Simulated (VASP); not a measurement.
# YSi2Ir2 (I4/mmm) in VASP: single point with LDA

Aim: the single point of YSi2Ir2 with LDA.

Program: VASP 6.6.1. These are calculated values, not measurements. Logs are shortened: lines on timing, memory, paths and dates and some standing lists are left out, and cuts for length are marked.

## Step 1: The cell of the first run

The structure is tetragonal, space group I4/mmm (No. 139). Conventional cell: a = 4.078 Å, b = 4.078 Å, c = 9.987 Å, α = 90.00°, β = 90.00°, γ = 90.00°. Within 4.1 Å of Y (site symmetry 4/mmm) lie 10 Si at 3.13 to 3.78 Å and 8 Ir at 3.22 Å and 4 Y at 4.08 Å. Si (site symmetry 4mm) has 4 Ir at 2.41 Å and 1 Si at 2.43 Å and 4 Y at 3.13 Å within 3.2 Å. Ir (site symmetry -4m2) has 4 Si at 2.41 Å and 4 Ir at 2.88 Å and 4 Y at 3.22 Å within 3.3 Å.

## Step 2: Single point, LDA

Input file INCAR:

```
PREC = Accurate ; ENCUT = 500
EDIFF = 1E-6 ; ISMEAR = 0
SIGMA = 0.1 ; LREAL = False
LASPH = True ; NELM = 120
ALGO = Normal ; ISIF = 2
LWAVE = False ; LCHARG = True
LELF = True ; LVHAR = True
NBANDS = 34 ; GGA_COMPAT = False
```

Input file KPOINTS:

```
regular mesh
0
Gamma
  12 12 12
```

Input file POSCAR:

```
YSi2Ir2
1.0
   -2.0391132439      2.0391132439      4.9935166395
    2.0391132439     -2.0391132439      4.9935166395
    2.0391132439      2.0391132439     -4.9935166395
Y Si Ir
1 2 2
Direct
    0.0000000000      0.0000000000      0.0000000000
    0.3785791155      0.3785791155      0.0000000000
    0.6214208845      0.6214208845      0.0000000000
    0.7500000000      0.2500000000      0.5000000000
    0.2500000000      0.7500000000      0.5000000000
```

Potentials or basis: VASP PAW LDA potentials, release 64 (Y_sv, Si, Ir_sv_GW).

The run is started by

```sh
$ cat potpaw_LDA.64/Y_sv/POTCAR potpaw_LDA.64/Si/POTCAR potpaw_LDA.64/Ir_sv_GW/POTCAR > POTCAR
$ mpirun -np 1 vasp_std > vasp.out
```

OUTCAR:

```text
PREC = Accurate
   ENCUT = 500
   EDIFF = 1E-6
   ISMEAR = 0
   LREAL = False
   LASPH = True
   NELM = 120
   ISIF = 2

 ion  position               nearest neighbor table
   1  0.000  0.000  0.000-   3 3.13   3 3.13   3 3.13   2 3.13   3 3.13   2 3.13   2 3.13   2 3.13
                             5 3.22   4 3.22   5 3.22   4 3.22   4 3.22   4 3.22   5 3.22   5 3.22
   2  0.379  0.379  0.000-   4 2.41   5 2.41   5 2.41   4 2.41   3 2.43   1 3.13   1 3.13   1 3.13
                             1 3.13
   3  0.621  0.621  0.000-   5 2.41   4 2.41   4 2.41   5 2.41   2 2.43   1 3.13   1 3.13   1 3.13
                             1 3.13
   4  0.750  0.250  0.500-   2 2.41   3 2.41   2 2.41   3 2.41   5 2.88   5 2.88   5 2.88   5 2.88
                             1 3.22   1 3.22   1 3.22   1 3.22
   5  0.250  0.750  0.500-   2 2.41   3 2.41   2 2.41   3 2.41   4 2.88   4 2.88   4 2.88   4 2.88
                             1 3.22   1 3.22   1 3.22   1 3.22

  LATTYP: Found a body centered tetragonal cell.
 ALAT       =     4.0782264878
 C/A-ratio  =     2.4488667584

  Lattice vectors:

 A1 = (  -2.0391132439,   2.0391132439,   4.9935166395)
 A2 = (   2.0391132439,  -2.0391132439,   4.9935166395)
 A3 = (   2.0391132439,   2.0391132439,  -4.9935166395)

Analysis of symmetry for initial positions (statically):
=====================================================================
 Subroutine PRICEL returns:
 Original cell was already a primitive cell.

 Routine SETGRP: Setting up the symmetry group for a
 body centered tetragonal supercell.

 Subroutine GETGRP returns: Found 16 space group operations
 (whereof 16 operations were pure point group operations)
 out of a pool of 16 trial point group operations.

The static configuration has the point symmetry D_4h.

Analysis of symmetry for dynamics (positions and initial velocities):
=====================================================================
 Subroutine PRICEL returns:
 Original cell was already a primitive cell.

 Routine SETGRP: Setting up the symmetry group for a
 body centered tetragonal supercell.

 Subroutine GETGRP returns: Found 16 space group operations
 (whereof 16 operations were pure point group operations)
 out of a pool of 16 trial point group operations.

The dynamic configuration has the point symmetry D_4h.

 Subroutine INISYM returns: Found 16 space group operations
 (whereof 16 operations are pure point group operations),
 and found     1 'primitive' translations

----------------------------------------------------------------------------------------

                                     Primitive cell

  volume of cell :      83.0518

  direct lattice vectors                    reciprocal lattice vectors
    -2.039113244  2.039113244  4.993516640     0.000000000  0.245204626  0.100129836
     2.039113244 -2.039113244  4.993516640     0.245204626  0.000000000  0.100129836
     2.039113244  2.039113244 -4.993516640     0.245204626  0.245204626  0.000000000

  length of vectors
     5.766383101  5.766383101  5.766383101     0.264860893  0.264860893  0.346771707

  position of ions in fractional coordinates (direct lattice)
     0.000000000  0.000000000  0.000000000
     0.378579116  0.378579116  0.000000000
     0.621420884  0.621420884  0.000000000
     0.750000000  0.250000000  0.500000000
     0.250000000  0.750000000  0.500000000

  ion indices of the primitive-cell ions
   primitive index   ion index
                 1           1
                 2           2
                 3           3
                 4           4
                 5           5

----------------------------------------------------------------------------------------

 KPOINTS: regular mesh

Automatic generation of k-mesh.
 Grid dimensions read from file:
 generate k-points for:   12   12   12

 Generating k-lattice:

  Cartesian coordinates                     Fractional coordinates (reciprocal lattice)
     0.000000000  0.020433719  0.008344153     0.083333333  0.000000000  0.000000000
     0.020433719  0.000000000  0.008344153     0.000000000  0.083333333  0.000000000
     0.020433719  0.020433719  0.000000000     0.000000000  0.000000000  0.083333333

  Length of vectors
     0.022071741  0.022071741  0.028897642

  Shift w.r.t. Gamma in fractional coordinates (k-lattice)
     0.000000000  0.000000000  0.000000000

 Subroutine IBZKPT returns following result:
 ===========================================

 Found    163 irreducible k-points:

 Following reciprocal coordinates:
            Coordinates               Weight
  0.000000  0.000000  0.000000      1.000000
  0.083333 -0.000000  0.000000      8.000000
  0.166667  0.000000 -0.000000      8.000000
  0.250000 -0.000000  0.000000      8.000000
  0.333333 -0.000000  0.000000      8.000000
  0.416667 -0.000000  0.000000      8.000000
[... 16 lines left out ...]
  0.500000  0.166667  0.000000     16.000000
 -0.416667  0.166667 -0.000000     16.000000
 [... further k-points ...]
   k-points           NKPTS =    163   k-points in BZ     NKDIM =    163   number of bands    NBANDS=     34
   number of dos      NEDOS =    301   number of ions     NIONS =      5
   total plane-waves  NPLWV =  74088
   dimension x,y,z NGX =    42 NGY =   42 NGZ =   42
   dimension x,y,z NGXF=    84 NGYF=   84 NGZF=   84
   ions per type =               1   2   2
   NGX,Y,Z   is equivalent  to a cutoff of  12.11, 12.11, 12.11 a.u.
   NGXF,Y,Z  is equivalent  to a cutoff of  24.22, 24.22, 24.22 a.u.
 SYSTEM =  unknown system
   PREC   = accura    normal or accurate (medium, high low for compatibility)
   ISTART =      0    job   : 0-new  1-cont  2-samecut
   ICHARG =      2    charge: 1-file 2-atom 10-const
   ISPIN  =      1    spin polarized calculation?
   LNONCOLLINEAR =      F non collinear calculations
   LSORBIT =      F    spin-orbit coupling
   LASPH  =      T    aspherical Exc in radial PAW
   ENCUT  =  500.0 eV  36.75 Ry    6.06 a.u.  10.51 10.51 10.51*2*pi/ulx,y,z
   NELM   =    120;   NELMIN=  2; NELMDL= -5     # of ELM steps
   EDIFF  = 0.1E-05   stopping-criterion for ELM
   LREAL  =      F    real-space projection
   EDIFFG = 0.1E-04   stopping-criterion for IOM
   NSW    =      0    number of steps for IOM
   IBRION =     -1    ionic relax: 0-MD 1-quasi-New 2-CG
   NFREE  =      0    steps in history (QN), initial steepest desc. (CG)
   ISIF   =      2    stress and relaxation
   ISYM   =      2    0-nonsym 1-usesym 2-fastsym
   POTIM  = 0.5000    time-step for ionic-motion
   TEBEG  =    0.0;   TEEND  =   0.0 temperature during run
   PSTRESS=    0.0 pullay stress
   NELECT =      53.0000    total number of electrons
   NUPDOWN=      -1.0000    fix difference up-down
   EMIN   =  10.00;   EMAX   =-10.00  energy-range for DOS
   EFERMI =   0.00;   METHOD = LEGACY
   ISMEAR =     0;   SIGMA  =   0.10  broadening in eV -4-tet -1-fermi 0-gaus
   EFERMI_NEDOS =   21; number of points for ismear=-14 and -15
   IALGO  =     38    algorithm
   IMIX   =      4    mixing-type and parameters
     AMIX     =   0.40;   BMIX     =  1.00
     AMIX_MAG =   1.60;   BMIX_MAG =  1.00
  volume/ion in A,a.u.               =      16.61       112.09
  Fermi-wavevector in a.u.,A,eV,Ry     =   1.409452  2.663479 27.028734  1.986556
  Thomas-Fermi vector in A             =   2.531507
   LORBIT       =      0    0 simple, 1 ext, 2 COOP (PROOUT), +10 PAW based schemes
   GGA     = CA    functional components
   LHFCALC =     F    Hartree Fock is set to
   AEXX    =    0.0000 exact exchange contribution
   IVDW    =     0    specifies the selected vdW correction
   LEPSILON=     F    determine dielectric tensor
   LRPA    =     F    only Hartree local field effects (RPA)
 non-spin polarized calculation
 Gauss-broadening in eV      SIGMA  =   0.10
  energy-cutoff  :      500.00
  volume of cell :       83.05
 maximum number of plane-waves:      2134
   NGX = 21   NGY = 21   NGZ = 21

 number of electron      53.0000000 magnetization

 Free energy of the ion-electron system (eV)
  ---------------------------------------------------
  ext. energy  EPLUGINS =         0.00000000
  ---------------------------------------------------
  free energy    TOTEN  =       -46.27630479 eV

  energy without entropy =      -46.26722585  energy(sigma->0) =      -46.27176532

 E-fermi :   8.9081     XC(G=0): -12.2215

 val. band max:        8.8897518218   @ k =  -0.1667   0.4167   0.0833
 cond. band min:       8.9123318081   @ k =  -0.1667   0.3333   0.1667
 fundamental gap:      0.0225799863
 Fermi energy:         8.9080734443

 k-point     1 :       0.0000    0.0000    0.0000
  band No.  band energies     occupation
      1     -83.1073      2.00000
      2     -83.0881      2.00000
      3     -40.3954      2.00000
      4     -40.3954      2.00000
      5     -40.1842      2.00000
      6     -40.1842      2.00000
[... 26 lines left out ...]
     33      12.8385      0.00000
     34      13.2993      0.00000

 k-point     2 :       0.0833   -0.0000    0.0000
  band No.  band energies     occupation
      1     -83.1071      2.00000
      2     -83.0883      2.00000
      3     -40.3917      2.00000
      4     -40.3917      2.00000
      5     -40.1883      2.00000
      6     -40.1878      2.00000
[... 26 lines left out ...]
     33      13.1877      0.00000
     34      13.2449      0.00000

 k-point     3 :       0.1667    0.0000   -0.0000
  band No.  band energies     occupation
      1     -83.1062      2.00000
      2     -83.0892      2.00000
      3     -40.3819      2.00000
      4     -40.3810      2.00000
      5     -40.1998      2.00000
      6     -40.1984      2.00000
[... 26 lines left out ...]
     33      13.2833      0.00000
     34      13.9059      0.00000
[... 704 lines left out ...]
 k-point    23 :       0.5000    0.1667    0.0000
  band No.  band energies     occupation
      1     -83.0975      2.00000
      2     -83.0975      2.00000
      3     -40.3567      2.00000
      4     -40.3566      2.00000
      5     -40.2277      2.00000
      6     -40.2276      2.00000
[... 26 lines left out ...]
     33      13.5797      0.00000
     34      13.7787      0.00000

 k-point    24 :      -0.4167    0.1667   -0.0000
  band No.  band energies     occupation
      1     -83.0997      2.00000
      2     -83.0952      2.00000
      3     -40.3776      2.00000
      4     -40.3308      2.00000
      5     -40.2534      2.00000
      6     -40.2061      2.00000
[... 26 lines left out ...]
     33      13.5789      0.00000
     34      13.7234      0.00000

 [... further k-points ...]

------------------------ aborting loop because EDIFF is reached ----------------------------------------

  FORCE on cell =-STRESS in cart. coord.  units (eV):
  Direction    XX          YY          ZZ          XY          YZ          ZX
  --------------------------------------------------------------------------------------
  -------------------------------------------------------------------------------------
  Total       -5.0934022     -5.0934022     -4.6019521      0.0000000      0.0000000      0.0000000
  in kB      -98.2583277    -98.2583277    -88.7776190      0.0000000      0.0000000      0.0000000
  external PRESSURE =     -95.0980915 kB  Pullay stress =       0.0000000 kB

 VOLUME and BASIS-vectors are now :
 -----------------------------------------------------------------------------
  energy-cutoff  :      500.00
  volume of cell :       83.05
      direct lattice vectors                 reciprocal lattice vectors
    -2.039113244  2.039113244  4.993516640     0.000000000  0.245204626  0.100129836
     2.039113244 -2.039113244  4.993516640     0.245204626  0.000000000  0.100129836
     2.039113244  2.039113244 -4.993516640     0.245204626  0.245204626  0.000000000

 POSITION                                       TOTAL-FORCE (eV/Angst)
 -----------------------------------------------------------------------------------
      0.00000      0.00000      0.00000        -0.000000     -0.000000     -0.000000
      0.00000      0.00000      3.78088         0.000000      0.000000     -0.307040
      0.00000      0.00000      6.20615         0.000000      0.000000      0.307040
      0.00000      2.03911      2.49676        -0.000000     -0.000000     -0.000000
      2.03911      0.00000      2.49676        -0.000000     -0.000000     -0.000000
 -----------------------------------------------------------------------------------
    total drift:                               -0.000000     -0.000000     -0.000000

  FREE ENERGIE OF THE ION-ELECTRON SYSTEM (eV)
  ---------------------------------------------------
  free  energy   TOTEN  =       -46.2763047887 eV

  energy  without entropy=      -46.2672258519  energy(sigma->0) =      -46.27176532
```

Wall time 9.2 min (1 thread of Intel Xeon Platinum 8375C at 2.90GHz (Ice Lake), shared host); peak memory 0.57 GiB.

Results:

```yaml
Free_energy: -46.2763 eV
Pressure: -9.5 GPa
Largest_force: 0.307 eV/Å
Band_gap_on_the_k_mesh: zero (an odd number of electrons rules out a gap without spin polarisation)
```

Forces in eV/Å, atoms in the order of the input:
```
Y    0.000  0.000  0.000
Si   0.000  0.000 -0.307
Si   0.000  0.000  0.307
Ir   0.000  0.000  0.000
Ir   0.000  0.000  0.000
```

Levels at points of the mesh, in eV from the Fermi level:
```csv
k point,band 24,band 25,band 26,band 27,band 28,band 29,band 30,band 31
"(0.00, 0.00, 0.00)",-1.11,-1.11,-1.08,-0.63,0.60,2.29,2.29,2.53
"(0.50, 0.00, 0.00)",-3.01,-2.36,-1.47,-0.10,1.91,2.04,2.91,3.45
"(0.50, 0.50, 0.00)",-1.88,-1.78,-1.71,-1.55,0.92,1.13,3.38,3.48
"(0.50, 0.50, 0.50)",-0.52,-0.52,-0.33,0.60,1.70,2.12,3.40,3.51
```

Caveat: the cell stands under tension; spin-orbit coupling is left out, which moves the levels of the heavy elements.

The gap in the log of VASP goes by the Fermi energy; the results here count the filled bands.